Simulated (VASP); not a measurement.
# HgPt (P4/mmm) in VASP: a series of runs

Runs on HgPt. Level: PBEsol. Tasks: single point.

Everything below comes from runs of VASP 6.6.1. Logs are shortened: lines on timing, memory, paths and dates and some standing lists are left out, and cuts for length are marked.

### Step 1. The cell of the first run

The structure is tetragonal, space group P4/mmm (No. 123). Conventional cell: a = 2.977 Å, b = 2.977 Å, c = 3.872 Å, α = 90.00°, β = 90.00°, γ = 90.00°. Hg (site symmetry 4/mmm) has 8 Pt at 2.86 Å and 6 Hg at 2.98 to 3.87 Å within 3.9 Å. Pt (site symmetry 4/mmm) has 8 Hg at 2.86 Å and 6 Pt at 2.98 to 3.87 Å within 3.9 Å.

### Step 2. Single point, PBEsol

Input file INCAR:

```
SYSTEM = HgPt
ALGO     = Fast           ! electronic algorithm
EDIFF    = 1E-6           ! SCF threshold, eV
ENCUT    = 520            ! plane-wave cutoff, eV
GGA      = PS             ! functional
ISIF     = 2              ! what is computed and relaxed
ISMEAR   = 0              ! smearing method
LASPH    = .TRUE.         ! aspherical terms in the spheres
LCHARG   = .FALSE.        ! write CHGCAR
LREAL    = .FALSE.        ! projectors in reciprocal space
LWAVE    = .FALSE.        ! write WAVECAR
NBANDS   = 18             ! bands
NELM     = 80             ! most SCF steps
PREC     = Accurate       ! precision mode
SIGMA    = 0.1            ! smearing width, eV
```

Input file KPOINTS:

```
k-points
0
G
  14 14 12
  0 0 0
```

Input file POSCAR:

```
HgPt
1.0
    2.9771049632      0.0000000000      0.0000000000
    0.0000000000      2.9771049632      0.0000000000
    0.0000000000      0.0000000000      3.8718020528
Hg Pt
1 1
Direct
    0.0000000000      0.0000000000      0.0000000000
    0.5000000000      0.5000000000      0.5000000000
```

Potentials or basis: VASP PAW PBE potentials, release 64 (Hg, Pt).

Command:

```bash
cat potpaw_PBE.64/Hg/POTCAR potpaw_PBE.64/Pt/POTCAR > POTCAR
mpirun -np 1 vasp_std > vasp.out
```

OUTCAR:

```text
SYSTEM = HgPt
   EDIFF = 1E-6
   ENCUT = 520
   GGA = PS
   ISIF = 2
   ISMEAR = 0
   LASPH = .TRUE.
   LREAL = .FALSE.
   NELM = 80
   PREC = Accurate

 ion  position               nearest neighbor table
   1  0.000  0.000  0.000-   2 2.86   2 2.86   2 2.86   2 2.86   2 2.86   2 2.86   2 2.86   2 2.86

   2  0.500  0.500  0.500-   1 2.86   1 2.86   1 2.86   1 2.86   1 2.86   1 2.86   1 2.86   1 2.86

  LATTYP: Found a simple tetragonal cell.
 ALAT       =     2.9771049632
 C/A-ratio  =     1.3005258802

  Lattice vectors:

 A1 = (   2.9771049632,   0.0000000000,   0.0000000000)
 A2 = (   0.0000000000,   2.9771049632,   0.0000000000)
 A3 = (   0.0000000000,   0.0000000000,   3.8718020528)

Analysis of symmetry for initial positions (statically):
=====================================================================
 Subroutine PRICEL returns:
 Original cell was already a primitive cell.

 Routine SETGRP: Setting up the symmetry group for a
 simple tetragonal supercell.

 Subroutine GETGRP returns: Found 16 space group operations
 (whereof 16 operations were pure point group operations)
 out of a pool of 16 trial point group operations.

The static configuration has the point symmetry D_4h.

Analysis of symmetry for dynamics (positions and initial velocities):
=====================================================================
 Subroutine PRICEL returns:
 Original cell was already a primitive cell.

 Routine SETGRP: Setting up the symmetry group for a
 simple tetragonal supercell.

 Subroutine GETGRP returns: Found 16 space group operations
 (whereof 16 operations were pure point group operations)
 out of a pool of 16 trial point group operations.

The dynamic configuration has the point symmetry D_4h.

 Subroutine INISYM returns: Found 16 space group operations
 (whereof 16 operations are pure point group operations),
 and found     1 'primitive' translations

----------------------------------------------------------------------------------------

                                     Primitive cell

  volume of cell :      34.3164

  direct lattice vectors                    reciprocal lattice vectors
     2.977104963  0.000000000  0.000000000     0.335896790  0.000000000  0.000000000
     0.000000000  2.977104963  0.000000000     0.000000000  0.335896790  0.000000000
     0.000000000  0.000000000  3.871802053     0.000000000  0.000000000  0.258277667

  length of vectors
     2.977104963  2.977104963  3.871802053     0.335896790  0.335896790  0.258277667

  position of ions in fractional coordinates (direct lattice)
     0.000000000  0.000000000  0.000000000
     0.500000000  0.500000000  0.500000000

  ion indices of the primitive-cell ions
   primitive index   ion index
                 1           1
                 2           2

----------------------------------------------------------------------------------------

 KPOINTS: k-points

Automatic generation of k-mesh.
 Grid dimensions read from file:
 generate k-points for:   14   14   12

 Generating k-lattice:

  Cartesian coordinates                     Fractional coordinates (reciprocal lattice)
     0.023992628  0.000000000  0.000000000     0.071428571  0.000000000  0.000000000
     0.000000000  0.023992628  0.000000000     0.000000000  0.071428571  0.000000000
     0.000000000  0.000000000  0.021523139     0.000000000  0.000000000  0.083333333

  Length of vectors
     0.023992628  0.023992628  0.021523139

  Shift w.r.t. Gamma in fractional coordinates (k-lattice)
     0.000000000  0.000000000  0.000000000

 Subroutine IBZKPT returns following result:
 ===========================================

 Found    252 irreducible k-points:

 Following reciprocal coordinates:
            Coordinates               Weight
  0.000000  0.000000  0.000000      1.000000
  0.071429  0.000000  0.000000      4.000000
  0.142857  0.000000  0.000000      4.000000
  0.214286  0.000000  0.000000      4.000000
  0.285714  0.000000  0.000000      4.000000
  0.357143  0.000000  0.000000      4.000000
[... 16 lines left out ...]
  0.285714  0.214286  0.000000      8.000000
  0.357143  0.214286  0.000000      8.000000
 [... further k-points ...]
   k-points           NKPTS =    252   k-points in BZ     NKDIM =    252   number of bands    NBANDS=     18
   number of dos      NEDOS =    301   number of ions     NIONS =      2
   total plane-waves  NPLWV =  17280
   dimension x,y,z NGX =    24 NGY =   24 NGZ =   30
   dimension x,y,z NGXF=    48 NGYF=   48 NGZF=   60
   ions per type =               1   1
   NGX,Y,Z   is equivalent  to a cutoff of  13.40, 13.40, 12.88 a.u.
   NGXF,Y,Z  is equivalent  to a cutoff of  26.80, 26.80, 25.76 a.u.
 SYSTEM =  HgPt
   PREC   = accura    normal or accurate (medium, high low for compatibility)
   ISTART =      0    job   : 0-new  1-cont  2-samecut
   ICHARG =      2    charge: 1-file 2-atom 10-const
   ISPIN  =      1    spin polarized calculation?
   LNONCOLLINEAR =      F non collinear calculations
   LSORBIT =      F    spin-orbit coupling
   LASPH  =      T    aspherical Exc in radial PAW
   ENCUT  =  520.0 eV  38.22 Ry    6.18 a.u.   5.54  5.54  7.20*2*pi/ulx,y,z
   NELM   =     80;   NELMIN=  2; NELMDL= -5     # of ELM steps
   EDIFF  = 0.1E-05   stopping-criterion for ELM
   LREAL  =      F    real-space projection
   EDIFFG = 0.1E-04   stopping-criterion for IOM
   NSW    =      0    number of steps for IOM
   IBRION =     -1    ionic relax: 0-MD 1-quasi-New 2-CG
   NFREE  =      0    steps in history (QN), initial steepest desc. (CG)
   ISIF   =      2    stress and relaxation
   ISYM   =      2    0-nonsym 1-usesym 2-fastsym
   POTIM  = 0.5000    time-step for ionic-motion
   TEBEG  =    0.0;   TEEND  =   0.0 temperature during run
   PSTRESS=    0.0 pullay stress
   NELECT =      22.0000    total number of electrons
   NUPDOWN=      -1.0000    fix difference up-down
   EMIN   =  10.00;   EMAX   =-10.00  energy-range for DOS
   EFERMI =   0.00;   METHOD = LEGACY
   ISMEAR =     0;   SIGMA  =   0.10  broadening in eV -4-tet -1-fermi 0-gaus
   EFERMI_NEDOS =   21; number of points for ismear=-14 and -15
   IALGO  =     68    algorithm
   IMIX   =      4    mixing-type and parameters
     AMIX     =   0.40;   BMIX     =  1.00
     AMIX_MAG =   1.60;   BMIX_MAG =  1.00
  volume/ion in A,a.u.               =      17.16       115.79
  Fermi-wavevector in a.u.,A,eV,Ry     =   1.411612  2.667559 27.111616  1.992648
  Thomas-Fermi vector in A             =   2.533445
   LORBIT       =      0    0 simple, 1 ext, 2 COOP (PROOUT), +10 PAW based schemes
   GGA     = PS    functional components
   LHFCALC =     F    Hartree Fock is set to
   AEXX    =    0.0000 exact exchange contribution
   IVDW    =     0    specifies the selected vdW correction
   LEPSILON=     F    determine dielectric tensor
   LRPA    =     F    only Hartree local field effects (RPA)
 non-spin polarized calculation
 RMM-DIIS sequential band-by-band and
 Gauss-broadening in eV      SIGMA  =   0.10
  energy-cutoff  :      520.00
  volume of cell :       34.32
 maximum number of plane-waves:       950
 NGX is ok and might be reduce to    24
   NGX = 11   NGY = 11   NGZ = 15

 number of electron      21.9999997 magnetization

 Free energy of the ion-electron system (eV)
  ---------------------------------------------------
  ext. energy  EPLUGINS =         0.00000000
  ---------------------------------------------------
  free energy    TOTEN  =        -7.53669934 eV

  energy without entropy =       -7.53399784  energy(sigma->0) =       -7.53534859

 E-fermi :   7.0699     XC(G=0): -12.8538

 val. band max:        7.0693463727   @ k =   0.2857   0.1429   0.4167
 cond. band min:       7.0729769706   @ k =   0.5000   0.2143   0.2500
 fundamental gap:      0.0036305979
 Fermi energy:         7.0698717121

 k-point     1 :       0.0000    0.0000    0.0000
  band No.  band energies     occupation
      1      -3.4548      2.00000
      2      -1.6069      2.00000
      3      -1.4053      2.00000
      4       0.0935      2.00000
      5       0.0935      2.00000
      6       0.7273      2.00000
[... 10 lines left out ...]
     17      22.7706      0.00000
     18      25.0548      0.00000

 k-point     2 :       0.0714    0.0000    0.0000
  band No.  band energies     occupation
      1      -3.3424      2.00000
      2      -1.5575      2.00000
      3      -1.3527      2.00000
      4       0.0528      2.00000
      5       0.1119      2.00000
      6       0.6911      2.00000
[... 10 lines left out ...]
     17      23.1047      0.00000
     18      24.4755      0.00000

 k-point     3 :       0.1429    0.0000    0.0000
  band No.  band energies     occupation
      1      -3.0160      2.00000
      2      -1.4343      2.00000
      3      -1.1792      2.00000
      4      -0.0594      2.00000
      5       0.1641      2.00000
      6       0.5912      2.00000
[... 10 lines left out ...]
     17      22.9520      0.00000
     18      23.8941      0.00000

 k-point     4 :       0.2143    0.0000    0.0000
  band No.  band energies     occupation
      1      -2.5154      2.00000
      2      -1.2650      2.00000
      3      -0.8770      2.00000
      4      -0.2170      2.00000
      5       0.2418      2.00000
      6       0.4505      2.00000
[... 10 lines left out ...]
     17      22.3949      0.00000
     18      23.6980      0.00000

 k-point     5 :       0.2857    0.0000    0.0000
  band No.  band energies     occupation
      1      -1.9449      2.00000
      2      -1.0285      2.00000
      3      -0.4627      2.00000
      4      -0.3859      2.00000
      5       0.2991      2.00000
      6       0.3317      2.00000
[... 10 lines left out ...]
     17      21.8339      0.00000
     18      23.3794      0.00000

 k-point     6 :       0.3571    0.0000    0.0000
  band No.  band energies     occupation
      1      -1.5075      2.00000
      2      -0.6973      2.00000
      3      -0.5332      2.00000
      4       0.0916      2.00000
      5       0.1667      2.00000
      6       0.4162      2.00000
[... 10 lines left out ...]
     17      20.5661      0.00000
     18      22.9647      0.00000

 k-point     7 :       0.4286    0.0000    0.0000
  band No.  band energies     occupation
      1      -1.2943      2.00000
      2      -0.6325      2.00000
      3      -0.4061      2.00000
      4       0.0771      2.00000
      5       0.4768      2.00000
      6       0.7745      2.00000
[... 10 lines left out ...]
     17      21.7821      0.00000
     18      22.5528      0.00000

 k-point     8 :       0.5000    0.0000    0.0000
  band No.  band energies     occupation
      1      -1.2328      2.00000
      2      -0.6674      2.00000
      3      -0.2999      2.00000
      4       0.0456      2.00000
      5       0.4989      2.00000
      6       1.1643      2.00000
[... 10 lines left out ...]
     17      22.3838      0.00000
     18      23.3487      0.00000
[... 229 lines left out ...]
     17      20.5143      0.00000
     18      22.0408      0.00000

 k-point    20 :       0.4286    0.1429    0.0000
  band No.  band energies     occupation
      1      -0.8934      2.00000
      2      -0.7324      2.00000
      3      -0.5738      2.00000
      4      -0.4093      2.00000
      5       0.0312      2.00000
      6       1.5208      2.00000
[... 10 lines left out ...]
     17      18.9694      0.00000
     18      21.0009      0.00000

 k-point    21 :       0.5000    0.1429    0.0000
  band No.  band energies     occupation
      1      -0.7856      2.00000
      2      -0.7690      2.00000
      3      -0.5929      2.00000
      4      -0.3985      2.00000
      5       0.0250      2.00000
      6       2.0390      2.00000
[... 10 lines left out ...]
     17      19.2614      0.00000
     18      20.4298      0.00000

 k-point    22 :       0.2143    0.2143    0.0000
  band No.  band energies     occupation
      1      -1.6894      2.00000
      2      -0.7661      2.00000
      3      -0.7042      2.00000
      4      -0.4219      2.00000
      5      -0.0593      2.00000
      6       0.2575      2.00000
[... 10 lines left out ...]
     17      22.9922      0.00000
     18      23.0428      0.00000

 k-point    23 :       0.2857    0.2143    0.0000
  band No.  band energies     occupation
      1      -1.3087      2.00000
      2      -0.6861      2.00000
      3      -0.5782      2.00000
      4      -0.4172      2.00000
      5      -0.1811      2.00000
      6       0.4451      2.00000
[... 10 lines left out ...]
     17      21.7119      0.00000
     18      21.9080      0.00000

 k-point    24 :       0.3571    0.2143    0.0000
  band No.  band energies     occupation
      1      -1.0924      2.00000
      2      -0.7303      2.00000
      3      -0.6118      2.00000
      4      -0.3063      2.00000
      5      -0.2736      2.00000
      6       1.1245      2.00000
[... 10 lines left out ...]
     17      20.2912      0.00000
     18      20.6669      0.00000

 [... further k-points ...]

------------------------ aborting loop because EDIFF is reached ----------------------------------------

  FORCE on cell =-STRESS in cart. coord.  units (eV):
  Direction    XX          YY          ZZ          XY          YZ          ZX
  --------------------------------------------------------------------------------------
  -------------------------------------------------------------------------------------
  Total        0.2242446      0.2242446      0.2830384      0.0000000      0.0000000      0.0000000
  in kB       10.4696235     10.4696235     13.2146160      0.0000000      0.0000000      0.0000000
  external PRESSURE =      11.3846210 kB  Pullay stress =       0.0000000 kB

 VOLUME and BASIS-vectors are now :
 -----------------------------------------------------------------------------
  energy-cutoff  :      520.00
  volume of cell :       34.32
      direct lattice vectors                 reciprocal lattice vectors
     2.977104963  0.000000000  0.000000000     0.335896790  0.000000000  0.000000000
     0.000000000  2.977104963  0.000000000     0.000000000  0.335896790  0.000000000
     0.000000000  0.000000000  3.871802053     0.000000000  0.000000000  0.258277667

 POSITION                                       TOTAL-FORCE (eV/Angst)
 -----------------------------------------------------------------------------------
      0.00000      0.00000      0.00000         0.000000      0.000000      0.000000
      1.48855      1.48855      1.93590         0.000000      0.000000      0.000000
 -----------------------------------------------------------------------------------
    total drift:                                0.000000      0.000000     -0.000000

  FREE ENERGIE OF THE ION-ELECTRON SYSTEM (eV)
  ---------------------------------------------------
  free  energy   TOTEN  =        -7.5366993401 eV

  energy  without entropy=       -7.5339978369  energy(sigma->0) =       -7.53534859
```

It took 1.7 min on 1 thread of Intel Xeon 8259CL, shared host; peak memory 0.28 GiB.

Results:

* Free energy: -7.5367 eV
* Pressure: 1.1 GPa
* Band gap on the k mesh: zero (bands 11 and 12 overlap by 3.84 eV)

Caveat: the PAW data sets were made with another functional, which shifts forces and pressure a little; spin-orbit coupling is left out, which moves the levels of the heavy elements.

### Step 3. Single point, PBEsol (17.67 Å³/atom)

This run uses another cell than the first one, of 17.67 Å³/atom.

Input file INCAR:

```
SYSTEM = HgPt
PREC = Accurate
ENCUT = 520
EDIFF = 1E-6
ISMEAR = 0
SIGMA = 0.1
LREAL = .FALSE.
LASPH = .TRUE.
NELM = 60
ALGO = Fast
ISIF = 2
LWAVE = .FALSE.
LCHARG = .TRUE.
GGA = PS
LELF = .TRUE.
LVHAR = .TRUE.
NBANDS = 18
```

Input file KPOINTS:

```
regular mesh
0
G
  14 14 12
  0 0 0
```

Input file POSCAR:

```
HgPt
1.0
    3.0065831671      0.0000000000      0.0000000000
    0.0000000000      3.0065831671      0.0000000000
    0.0000000000      0.0000000000      3.9101392198
Hg Pt
1 1
Direct
    0.0000000000      0.0000000000      0.0000000000
    0.5000000000      0.5000000000      0.5000000000
```

Potentials or basis: VASP PAW PBE potentials, release 64 (Hg, Pt).

Command:

```bash
cat potpaw_PBE.64/Hg/POTCAR potpaw_PBE.64/Pt/POTCAR > POTCAR
mpirun -np 1 vasp_std > vasp.out
```

It took 2 min on 1 thread of Intel Xeon 8259CL, shared host; peak memory 0.28 GiB.

Results (log left out):

```
Free energy            : -7.5284 eV
Pressure               : -3.9 GPa
Band gap on the k mesh : zero (bands 11 and 12 overlap by 3.77 eV)
```

Stress tensor (GPa, compression positive):
```
-3.93  0.00  0.00
 0.00 -3.93  0.00
 0.00  0.00 -3.74
```

Levels at points of the mesh, in eV from the Fermi level:
```tsv
k point	band 9	band 10	band 11	band 12	band 13	band 14
(0.00, 0.00, 0.00)	-1.11	-1.11	-0.82	1.51	6.20	8.39
(0.50, 0.00, 0.00)	-3.44	-2.20	-1.58	0.80	8.42	9.45
(0.50, 0.50, 0.00)	-1.39	0.00	0.00	0.01	3.78	5.05
(0.00, 0.00, 0.50)	-2.23	-2.05	-2.05	-0.96	13.29	13.29
(0.50, 0.00, 0.50)	-1.47	-1.11	-1.06	-1.01	2.43	2.93
(0.50, 0.50, 0.50)	-1.56	0.02	1.58	4.94	5.82	5.82
```

Caveat: the cell stands under tension; the PAW data sets were made with another functional, which shifts forces and pressure a little; spin-orbit coupling is left out, which moves the levels of the heavy elements.
